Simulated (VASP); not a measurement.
# ZrOs (Cmmm) in VASP: a series of runs

ZrOs is run at these levels: PBEsol; tasks: single point.

Program: VASP 6.6.1. These are calculated values, not measurements. Logs are shortened: lines on timing, memory, paths and dates and some standing lists are left out, and cuts for length are marked.

### 1 The cell of the first run

It takes space group Cmmm (No. 65, orthorhombic). The conventional cell has a = 4.268 Å, b = 4.961 Å, c = 3.263 Å, α = 90.00°, β = 90.00°, γ = 90.00°. Within 3.5 Å of Zr (site symmetry mmm) lie 8 Os at 2.69 to 2.97 Å and 6 Zr at 3.26 to 3.27 Å. Within 3.5 Å of Os (site symmetry mmm) lie 8 Zr at 2.69 to 2.97 Å and 6 Os at 3.26 to 3.27 Å.

### 2 Single point, PBEsol (strain -0.1500 x Voigt [0, 0, 0, 0, 0, 1])

File INCAR:

```
ALGO = Fast ; EDIFF = 1E-6
ENCUT = 520 ; GGA = PS
ISIF = 2 ; ISMEAR = 0
LASPH = True ; LCHARG = False
LREAL = False ; LWAVE = False
NBANDS = 17 ; NELM = 60
PREC = Accurate ; SIGMA = 0.15
```

File KPOINTS:

```
k-points
0
Gamma
  14 14 14
```

File POSCAR:

```
ZrOs
1.0
    3.2630000000     -0.2447250000      0.0000000000
   -0.2447250000      3.2630000000      0.0000000000
    0.0000000000      0.0000000000      3.2630000000
Zr Os
1 1
Direct
    0.5000000000      0.5000000000      0.5000000000
    0.0000000000      0.0000000000      0.0000000000
```

Potentials or basis: VASP PAW PBE potentials, release 64 (Zr_sv, Os).

Command:

```bash
> cat potpaw_PBE.64/Zr_sv/POTCAR potpaw_PBE.64/Os/POTCAR > POTCAR
> mpirun -np 1 vasp_std > vasp.out
```

OUTCAR:

```text
EDIFF = 1E-6
   ENCUT = 520
   GGA = PS
   ISIF = 2
   ISMEAR = 0
   LASPH = True
   LREAL = False
   NELM = 60
   PREC = Accurate

 ion  position               nearest neighbor table
   1  0.500  0.500  0.500-   2 2.69   2 2.69   2 2.69   2 2.69   2 2.97   2 2.97   2 2.97   2 2.97

   2  0.000  0.000  0.000-   1 2.69   1 2.69   1 2.69   1 2.69   1 2.97   1 2.97   1 2.97   1 2.97

  LATTYP: Found a base centered orthorhombic cell.
 ALAT       =     4.2684854400
 B/A-ratio  =     1.1621621622
 C/A-ratio  =     0.7644397634

  Lattice vectors:

 A1 = (   3.2630000000,  -0.2447250000,   0.0000000000)
 A2 = (  -0.2447250000,   3.2630000000,   0.0000000000)
 A3 = (   0.0000000000,   0.0000000000,   3.2630000000)

Analysis of symmetry for initial positions (statically):
=====================================================================
 Subroutine PRICEL returns:
 Original cell was already a primitive cell.

 Routine SETGRP: Setting up the symmetry group for a
 base centered orthorhombic supercell.

 Subroutine GETGRP returns: Found  8 space group operations
 (whereof  8 operations were pure point group operations)
 out of a pool of  8 trial point group operations.

The static configuration has the point symmetry D_2h.

Analysis of symmetry for dynamics (positions and initial velocities):
=====================================================================
 Subroutine PRICEL returns:
 Original cell was already a primitive cell.

 Routine SETGRP: Setting up the symmetry group for a
 base centered orthorhombic supercell.

 Subroutine GETGRP returns: Found  8 space group operations
 (whereof  8 operations were pure point group operations)
 out of a pool of  8 trial point group operations.

The dynamic configuration has the point symmetry D_2h.

 Subroutine INISYM returns: Found  8 space group operations
 (whereof  8 operations are pure point group operations),
 and found     1 'primitive' translations

----------------------------------------------------------------------------------------

                                     Primitive cell

  volume of cell :      34.5463

  direct lattice vectors                    reciprocal lattice vectors
     3.263000000 -0.244725000  0.000000000     0.308200067  0.023115005  0.000000000
    -0.244725000  3.263000000  0.000000000     0.023115005  0.308200067  0.000000000
     0.000000000  0.000000000  3.263000000     0.000000000  0.000000000  0.306466442

  length of vectors
     3.272164318  3.272164318  3.263000000     0.309065664  0.309065664  0.306466442

  position of ions in fractional coordinates (direct lattice)
     0.500000000  0.500000000  0.500000000
     0.000000000  0.000000000  0.000000000

  ion indices of the primitive-cell ions
   primitive index   ion index
                 1           1
                 2           2

----------------------------------------------------------------------------------------

 KPOINTS: k-points

Automatic generation of k-mesh.
 Grid dimensions read from file:
 generate k-points for:   14   14   14

 Generating k-lattice:

  Cartesian coordinates                     Fractional coordinates (reciprocal lattice)
     0.022014291  0.001651072  0.000000000     0.071428571 -0.000000000  0.000000000
     0.001651072  0.022014291  0.000000000    -0.000000000  0.071428571  0.000000000
     0.000000000  0.000000000  0.021890460     0.000000000  0.000000000  0.071428571

  Length of vectors
     0.022076119  0.022076119  0.021890460

  Shift w.r.t. Gamma in fractional coordinates (k-lattice)
     0.000000000  0.000000000  0.000000000

 Subroutine IBZKPT returns following result:
 ===========================================

 Found    456 irreducible k-points:

 Following reciprocal coordinates:
            Coordinates               Weight
  0.000000  0.000000  0.000000      1.000000
  0.071429  0.000000  0.000000      4.000000
  0.142857  0.000000  0.000000      4.000000
  0.214286  0.000000  0.000000      4.000000
  0.285714  0.000000  0.000000      4.000000
  0.357143  0.000000  0.000000      4.000000
[... 16 lines left out ...]
  0.214286  0.142857  0.000000      4.000000
  0.285714  0.142857  0.000000      4.000000
 [... further k-points ...]
   k-points           NKPTS =    456   k-points in BZ     NKDIM =    456   number of bands    NBANDS=     17
   number of dos      NEDOS =    301   number of ions     NIONS =      2
   total plane-waves  NPLWV =  13824
   dimension x,y,z NGX =    24 NGY =   24 NGZ =   24
   dimension x,y,z NGXF=    48 NGYF=   48 NGZF=   48
   ions per type =               1   1
   NGX,Y,Z   is equivalent  to a cutoff of  12.19, 12.19, 12.23 a.u.
   NGXF,Y,Z  is equivalent  to a cutoff of  24.39, 24.39, 24.46 a.u.
 SYSTEM =  unknown system
   PREC   = accura    normal or accurate (medium, high low for compatibility)
   ISTART =      0    job   : 0-new  1-cont  2-samecut
   ICHARG =      2    charge: 1-file 2-atom 10-const
   ISPIN  =      1    spin polarized calculation?
   LNONCOLLINEAR =      F non collinear calculations
   LSORBIT =      F    spin-orbit coupling
   LASPH  =      T    aspherical Exc in radial PAW
   ENCUT  =  520.0 eV  38.22 Ry    6.18 a.u.   6.08  6.08  6.07*2*pi/ulx,y,z
   NELM   =     60;   NELMIN=  2; NELMDL= -5     # of ELM steps
   EDIFF  = 0.1E-05   stopping-criterion for ELM
   LREAL  =      F    real-space projection
   EDIFFG = 0.1E-04   stopping-criterion for IOM
   NSW    =      0    number of steps for IOM
   IBRION =     -1    ionic relax: 0-MD 1-quasi-New 2-CG
   NFREE  =      0    steps in history (QN), initial steepest desc. (CG)
   ISIF   =      2    stress and relaxation
   ISYM   =      2    0-nonsym 1-usesym 2-fastsym
   POTIM  = 0.5000    time-step for ionic-motion
   TEBEG  =    0.0;   TEEND  =   0.0 temperature during run
   PSTRESS=    0.0 pullay stress
   NELECT =      20.0000    total number of electrons
   NUPDOWN=      -1.0000    fix difference up-down
   EMIN   =  10.00;   EMAX   =-10.00  energy-range for DOS
   EFERMI =   0.00;   METHOD = LEGACY
   ISMEAR =     0;   SIGMA  =   0.15  broadening in eV -4-tet -1-fermi 0-gaus
   EFERMI_NEDOS =   21; number of points for ismear=-14 and -15
   IALGO  =     68    algorithm
   IMIX   =      4    mixing-type and parameters
     AMIX     =   0.40;   BMIX     =  1.00
     AMIX_MAG =   1.60;   BMIX_MAG =  1.00
  volume/ion in A,a.u.               =      17.27       116.56
  Fermi-wavevector in a.u.,A,eV,Ry     =   1.364429  2.578397 25.329520  1.861667
  Thomas-Fermi vector in A             =   2.490746
   LORBIT       =      0    0 simple, 1 ext, 2 COOP (PROOUT), +10 PAW based schemes
   GGA     = PS    functional components
   LHFCALC =     F    Hartree Fock is set to
   AEXX    =    0.0000 exact exchange contribution
   IVDW    =     0    specifies the selected vdW correction
   LEPSILON=     F    determine dielectric tensor
   LRPA    =     F    only Hartree local field effects (RPA)
 non-spin polarized calculation
 RMM-DIIS sequential band-by-band and
 Gauss-broadening in eV      SIGMA  =   0.15
  energy-cutoff  :      520.00
  volume of cell :       34.55
 maximum number of plane-waves:       952
   NGX = 13   NGY = 13   NGZ = 13

 number of electron      20.0000000 magnetization

 Free energy of the ion-electron system (eV)
  ---------------------------------------------------
  ext. energy  EPLUGINS =         0.00000000
  ---------------------------------------------------
  free energy    TOTEN  =       -22.18690273 eV

  energy without entropy =      -22.18213128  energy(sigma->0) =      -22.18451701

 E-fermi :   9.7312     XC(G=0): -12.7786

 val. band max:        9.7260319918   @ k =   0.4286   0.4286   0.1429
 cond. band min:       9.7425482359   @ k =   0.5000   0.0000   0.1429
 fundamental gap:      0.0165162440
 Fermi energy:         9.7312192664

 k-point     1 :       0.0000    0.0000    0.0000
  band No.  band energies     occupation
      1     -38.8609      2.00000
      2     -16.8142      2.00000
      3     -16.7648      2.00000
      4     -16.7085      2.00000
      5       1.7655      2.00000
      6       4.3823      2.00000
[... 9 lines left out ...]
     16      17.2813      0.00000
     17      17.8616      0.00000

 k-point     2 :       0.0714    0.0000    0.0000
  band No.  band energies     occupation
      1     -38.8585      2.00000
      2     -16.8296      2.00000
      3     -16.7644      2.00000
      4     -16.7203      2.00000
      5       1.8806      2.00000
      6       4.4462      2.00000
[... 9 lines left out ...]
     16      17.4771      0.00000
     17      18.5555      0.00000

 k-point     3 :       0.1429    0.0000    0.0000
  band No.  band energies     occupation
      1     -38.8518      2.00000
      2     -16.8869      2.00000
      3     -16.7633      2.00000
      4     -16.7389      2.00000
      5       2.2168      2.00000
      6       4.6270      2.00000
[... 9 lines left out ...]
     16      16.9716      0.00000
     17      19.6041      0.00000

 k-point     4 :       0.2143    0.0000    0.0000
  band No.  band energies     occupation
      1     -38.8420      2.00000
      2     -16.9849      2.00000
      3     -16.7618      2.00000
      4     -16.7485      2.00000
      5       2.7468      2.00000
      6       4.9067      2.00000
[... 9 lines left out ...]
     16      16.0050      0.00000
     17      20.9144      0.00000
[... 343 lines left out ...]
      1     -38.8410      2.00000
      2     -16.9419      2.00000
      3     -16.8030      2.00000
      4     -16.7668      2.00000
      5       2.7628      2.00000
      6       5.0425      2.00000
[... 9 lines left out ...]
     16      17.3941      0.00000
     17      18.0388      0.00000

 k-point    23 :       0.2143    0.1429    0.0000
  band No.  band energies     occupation
      1     -38.8314      2.00000
      2     -17.0135      2.00000
      3     -16.8351      2.00000
      4     -16.7648      2.00000
      5       3.2821      2.00000
      6       5.3545      2.00000
[... 9 lines left out ...]
     16      16.6417      0.00000
     17      18.8234      0.00000

 k-point    24 :       0.2857    0.1429    0.0000
  band No.  band energies     occupation
      1     -38.8213      2.00000
      2     -17.1087      2.00000
      3     -16.8459      2.00000
      4     -16.7606      2.00000
      5       3.8827      2.00000
      6       5.6852      2.00000
[... 9 lines left out ...]
     16      15.8758      0.00000
     17      19.8973      0.00000

 [... further k-points ...]

------------------------ aborting loop because EDIFF is reached ----------------------------------------

  FORCE on cell =-STRESS in cart. coord.  units (eV):
  Direction    XX          YY          ZZ          XY          YZ          ZX
  --------------------------------------------------------------------------------------
  -------------------------------------------------------------------------------------
  Total        0.1054895      0.1054895      0.4724234      3.1759616      0.0000000      0.0000000
  in kB        4.8923613      4.8923613     21.9099090    147.2937793      0.0000000      0.0000000
  external PRESSURE =      10.5648772 kB  Pullay stress =       0.0000000 kB

 VOLUME and BASIS-vectors are now :
 -----------------------------------------------------------------------------
  energy-cutoff  :      520.00
  volume of cell :       34.55
      direct lattice vectors                 reciprocal lattice vectors
     3.263000000 -0.244725000  0.000000000     0.308200067  0.023115005  0.000000000
    -0.244725000  3.263000000  0.000000000     0.023115005  0.308200067  0.000000000
     0.000000000  0.000000000  3.263000000     0.000000000  0.000000000  0.306466442

 POSITION                                       TOTAL-FORCE (eV/Angst)
 -----------------------------------------------------------------------------------
      1.50914      1.50914      1.63150         0.000000      0.000000      0.000000
      0.00000      0.00000      0.00000        -0.000000      0.000000      0.000000
 -----------------------------------------------------------------------------------
    total drift:                                0.000000     -0.000000     -0.000000

  FREE ENERGIE OF THE ION-ELECTRON SYSTEM (eV)
  ---------------------------------------------------
  free  energy   TOTEN  =       -22.1869027273 eV

  energy  without entropy=      -22.1821312843  energy(sigma->0) =      -22.18451701
```

Wall time 5.4 min (1 thread of Oxide Virtual Turin-like, shared host); peak memory 0.35 GiB.

What came out:

```yaml
Free_energy: -22.1869 eV
Pressure: 1.1 GPa
Band_gap_on_the_k_mesh: zero (bands 10 and 11 overlap by 1.57 eV)
```

Caveat: the cell differs from its parent crystal (strain -0.1500 x Voigt [0, 0, 0, 0, 0, 1]); the PAW data sets were made with another functional, which shifts forces and pressure a little; spin-orbit coupling is left out, which moves the levels of the heavy elements.

### 3 Single point, PBEsol (strain +0.1125 x Voigt [0, 0, 0, 0, 0, 1])

File INCAR:

```
SYSTEM = ZrOs
  PREC = Accurate
  ENCUT = 520
  EDIFF = 1E-6
  ISMEAR = 0
  SIGMA = 0.15
  LREAL = .FALSE.
  LASPH = .TRUE.
  NELM = 100
  ALGO = Fast
  ISIF = 2
  LWAVE = .FALSE.
  LCHARG = .FALSE.
  GGA = PS
  NBANDS = 17
```

File KPOINTS:

```
regular mesh
0
G
  14 14 14
  0 0 0
```

File POSCAR:

```
ZrOs
1.0
    3.2630000000      0.1835437500      0.0000000000
    0.1835437500      3.2630000000      0.0000000000
    0.0000000000      0.0000000000      3.2630000000
Zr Os
1 1
Direct
    0.5000000000      0.5000000000      0.5000000000
    0.0000000000      0.0000000000      0.0000000000
```

Potentials or basis: VASP PAW PBE potentials, release 64 (Zr_sv, Os).

Command:

```bash
> cat potpaw_PBE.64/Zr_sv/POTCAR potpaw_PBE.64/Os/POTCAR > POTCAR
> mpirun -np 1 vasp_std > vasp.out
```

Run time: 7.1 min. Hardware: 1 thread of Oxide Virtual Turin-like, shared host; peak memory 0.34 GiB.

It converged, with:

```yaml
Free_energy: -22.2904 eV
Pressure: -0.8 GPa
Band_gap_on_the_k_mesh: zero (bands 10 and 11 overlap by 1.47 eV)
```

Stress tensor (GPa, compression positive):
```
 -1.13 -10.78   0.00
-10.78  -1.13   0.00
  0.00   0.00  -0.16
```

Levels at points of the mesh, in eV from the Fermi level:
```
           k point  band 8  band 9  band 10  band 11  band 12  band 13
(0.00, 0.00, 0.00)   -2.30   -1.80    -0.94     2.24     2.47     4.49
(0.50, 0.00, 0.00)   -1.64   -1.60    -1.16    -0.68     1.01     1.04
(0.50, 0.50, 0.00)   -3.10    0.35     0.46     0.55     2.16     3.13
(0.00, 0.00, 0.50)   -1.71   -1.55    -1.02    -0.73     0.91     1.02
(0.50, 0.00, 0.50)   -3.34    0.48     0.67     1.26     1.29     2.92
(0.50, 0.50, 0.50)   -2.47   -2.10    -1.71     0.53     0.58     3.90
```

Caveat: the cell differs from its parent crystal (strain +0.1125 x Voigt [0, 0, 0, 0, 0, 1]); the PAW data sets were made with another functional, which shifts forces and pressure a little; spin-orbit coupling is left out, which moves the levels of the heavy elements.

The gap in the log of VASP goes by the Fermi energy; the results here count the filled bands.